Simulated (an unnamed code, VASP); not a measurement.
# Cross-check of C (Diamond) between VASP and the unnamed code, part 2 of 2

One calculation is typed for both programs; each brings its own data sets. How far apart do they land? The structure shown is the end of the unnamed-code relaxation below.

VASP 6.6.1 and the unnamed code.

So far. Step 3 (VASP: single point, PBE, pair 1): The run ends at a pressure of -20.59 GPa.

## (6) VASP: single point, PBE, pair 2 (continued)

Level of this step: PBE; plane waves and PAW (C) (VASP).

Numbers of over 12 decimals in the logs are rounded to 6 here.

Parts of OUTCAR (step 6):

```text
  Total        3.5346883      3.5346883      0.0108707      0.0000000      0.0000000      0.0000000
  in kB      534.2095809    534.2095809      1.6429290      0.0000000      0.0000000      0.0000000
  external PRESSURE =     356.6873636 kB  Pullay stress =       0.0000000 kB

 POSITION                                       TOTAL-FORCE (eV/Angst)
 -----------------------------------------------------------------------------------
      1.71438      1.71438      1.80345         0.000000      0.000000      0.000000
      2.57157      2.57157      2.70518        -0.000000     -0.000000     -0.000000
 -----------------------------------------------------------------------------------
    total drift:                                0.000000     -0.000000      0.000000

  FREE ENERGIE OF THE ION-ELECTRON SYSTEM (eV)
  ---------------------------------------------------
  free  energy   TOTEN  =       -18.0452366742 eV

  energy  without entropy=      -18.0452366742  energy(sigma->0) =      -18.04523667

[... 1 part as in an earlier step ...]

[... 2 further parts left out ...]
[key lines of the parts left out:]
E-fermi :  12.8415
```

The run ends at a pressure of 35.67 GPa.

## (7) Comparison

The two programs side by side:

| quantity | unnamed code | VASP | difference |
| --- | --- | --- | --- |
| pressure (GPa) | 35.50 | 35.67 | -0.17 |
| gap on the k mesh (eV) | 3.652 | 3.643 | +0.008 |

A gap on the mesh is an upper bound, since the band edges may lie between its points.

## (8) the unnamed code: relaxation, PBE

This run makes the geometry at which the two programs are then compared. The cell compared in this pair holds 11.19 Å³, against 10.60 Å³ for the pair before.

The structure compared here is the end of the unnamed-code relaxation.

File input.yaml:

```yaml
crystal:
  lattice:
    - [0.0, 1.7679564238, 1.7858145695]
    - [1.7679564238, 0.0, 1.7858145695]
    - [1.7679564238, 1.7679564238, 0.0]
  atoms:
    - { symbol: C, position: [0.5, 0.5, 0.5] }
    - { symbol: C, position: [0.75, 0.75, 0.75] }
  conventional_axes: [[-1, 1, 1], [1, -1, 1], [1, 1, -1]]
kpoints:
  mp_grid: { grid: [12, 12, 12] }
hamiltonian:
  xc: pbe
  pseudopotentials: { kind: paw, paw: { folder: soft_1 } }
scf:
  occupations: { method: fixed }
output:
  forces: true
  stress: true
  eigenvalues: true
relax:
  adjacent_minimum: "off"
  f_tol: 0.001
  max_steps: 60
  cell: { stress_tol: 0.01, fix: [a, b, gamma] }
```

On the command line:

```console
$ dft run input.yaml --threads 4 --pin off --max-ram 10240MiB --backend cpu --events-out ev --progress --plain --runs-dir out
```

The log of the run:

```text
[...]
Crystal: 2 atoms, lattice volume = 11.164 Å³
Basis set: ecut = 420 eV, 213 PW (Γ), exchange–correlation on 36×36×36 points (8 copies of the dense FFT grid, shifted against one another)
Bands: 8, of which v1, the nominal top of the filled ones, is band 4 counted from 1 (3 counted from 0)
Symmetry: 16 space group operations
[...]
k-points: 163 of 1728
[...]
P = ⅓ Tr σ = 7.9215 GPa (79.215 kbar)
--- Band table (eV; the first three rows and the last of 163) ---
[...]
--- Relaxed structure (4 steps of the walk, 4 accepted, 2 SCFs on fresh bases) ---
[...]
cell:  # Å, volume = 11.1903 Å³
    - [0.0, 1.7679564238, 1.790072]
    - [1.7679564238, 0.0, 1.790072]
    - [1.7679564238, 1.7679564238, 0.0]
  atoms:
    - { symbol: C, position: [0.5, 0.5, 0.5] }
    - { symbol: C, position: [0.75, 0.75, 0.75] }
[key lines of the parts left out:]
SCF converged after 3 iterations
Free energy (F): -501.606422 eV
Fermi energy:    13.659576 eV
```

Wall time 1.8 s (4 threads of Arm Neoverse V2, shared host); peak memory 0.27 GiB.

## (9) VASP: single point, PBE, pair 3

The same cell, functional and mesh now go to VASP, with its own data sets.

File INCAR:

```
SYSTEM = C
PREC = Accurate
ENCUT = 600
EDIFF = 1E-06
NELM = 120
ISMEAR = 0
SIGMA = 0.01
LREAL = .FALSE.
ALGO = Normal
GGA = PE
NBANDS = 10
LORBIT = 11
LWAVE = .FALSE.
LCHARG = .FALSE.
ISIF = 2
LASPH = .TRUE.
GGA_COMPAT = .FALSE.
EFERMI = MIDGAP
```

File POSCAR:

```
C
1.0
    0.0000000000      1.7679564238      1.7900715821
    1.7679564238      0.0000000000      1.7900715821
    1.7679564238      1.7679564238      0.0000000000
C
2
Direct
    0.5000000000      0.5000000000      0.5000000000
    0.7500000000      0.7500000000      0.7500000000
```

File KPOINTS:

```
Automatic mesh
0
Gamma
12 12 12
0 0 0
```

The projector-augmented-wave data sets are C (PBE family, release 64).

On the command line:

```console
$ mpirun -np 1 vasp_std
```

The log of the run:

```text
[... set-up lines as in an earlier step ...]
 entering main loop
       N       E                     dE             d eps       ncg     rms          rms(c)
DAV:   1     0.288251009341E+01    0.28825E+01   -0.53126E+03  3380   0.863E+02
DAV:   2    -0.184618707014E+02   -0.21344E+02   -0.20572E+02  4490   0.137E+02
DAV:   3    -0.188445923627E+02   -0.38272E+00   -0.38176E+00  3866   0.150E+01
DAV:   4    -0.188453563449E+02   -0.76398E-03   -0.76394E-03  3540   0.760E-01
[...]
DAV:   9    -0.181812967179E+02   -0.32306E-04   -0.65393E-05  3918   0.694E-02    0.237E-02
DAV:  10    -0.181813165291E+02   -0.19811E-04   -0.15480E-05  3436   0.381E-02    0.496E-03
DAV:  11    -0.181813165724E+02   -0.43298E-07   -0.19508E-07  2756   0.446E-03
   1 F= -.18181317E+02 E0= -.18181317E+02  d E =0.000000E+00
```

OUTCAR, selected parts (step 9):

```text
  Total        0.8320809      0.8320809      0.0014496      0.0000000     -0.0000000      0.0000000
  in kB      119.1331460    119.1331460      0.2075403      0.0000000     -0.0000000      0.0000000
  external PRESSURE =      79.4912774 kB  Pullay stress =       0.0000000 kB

 POSITION                                       TOTAL-FORCE (eV/Angst)
 -----------------------------------------------------------------------------------
      1.76796      1.76796      1.79007         0.000000      0.000000     -0.000000
      2.65193      2.65193      2.68511        -0.000000     -0.000000      0.000000
 -----------------------------------------------------------------------------------
    total drift:                                0.000000     -0.000000      0.000000

  FREE ENERGIE OF THE ION-ELECTRON SYSTEM (eV)
  ---------------------------------------------------
  free  energy   TOTEN  =       -18.1813165724 eV

  energy  without entropy=      -18.1813165724  energy(sigma->0) =      -18.18131657

[... 1 part as in an earlier step ...]

[... 2 further parts left out ...]
[key lines of the parts left out:]
E-fermi :  12.0033
```

The run ends at a pressure of 7.95 GPa.

## (10) Differences

Both answers:

| quantity | unnamed code | VASP | difference |
| --- | --- | --- | --- |
| pressure (GPa) | 7.92 | 7.95 | -0.03 |
| gap on the k mesh (eV) | 4.032 | 4.025 | +0.007 |

A gap on the mesh is an upper bound, since the band edges may lie between its points.

## (11) Summary of results

```
difference in gap on the k mesh (single point, PBE, pair 1) : 0.0074 eV
difference in gap on the k mesh (single point, PBE, pair 2) : 0.0081 eV
difference in gap on the k mesh (single point, PBE, pair 3) : 0.0066 eV
```

The difference in gap on the k mesh is 0.0081 eV (single point, PBE, pair 2), within the 0.08 eV picked in this series as the mark of a large difference. 5 further pairs of this series are not shown here. Such differences can come from data sets, numerical settings and the points named under the comparisons, not from the functional's error against experiment.

[Lines on the potential files, build, host, timing and source positions are cut from VASP's logs without a mark.]

[Logs are printed without paths, hosts, clocks, repeated set-up lines and the standing remarks that a program may print on its own settings, such as how far it seeks lower states.]

[Hosts, paths, dates, database ids (printed as entryN), source tags and the programs' standing remarks are cut or masked in the printed files.]

[VASP runs that did not converge can be left out without a line of their own.]
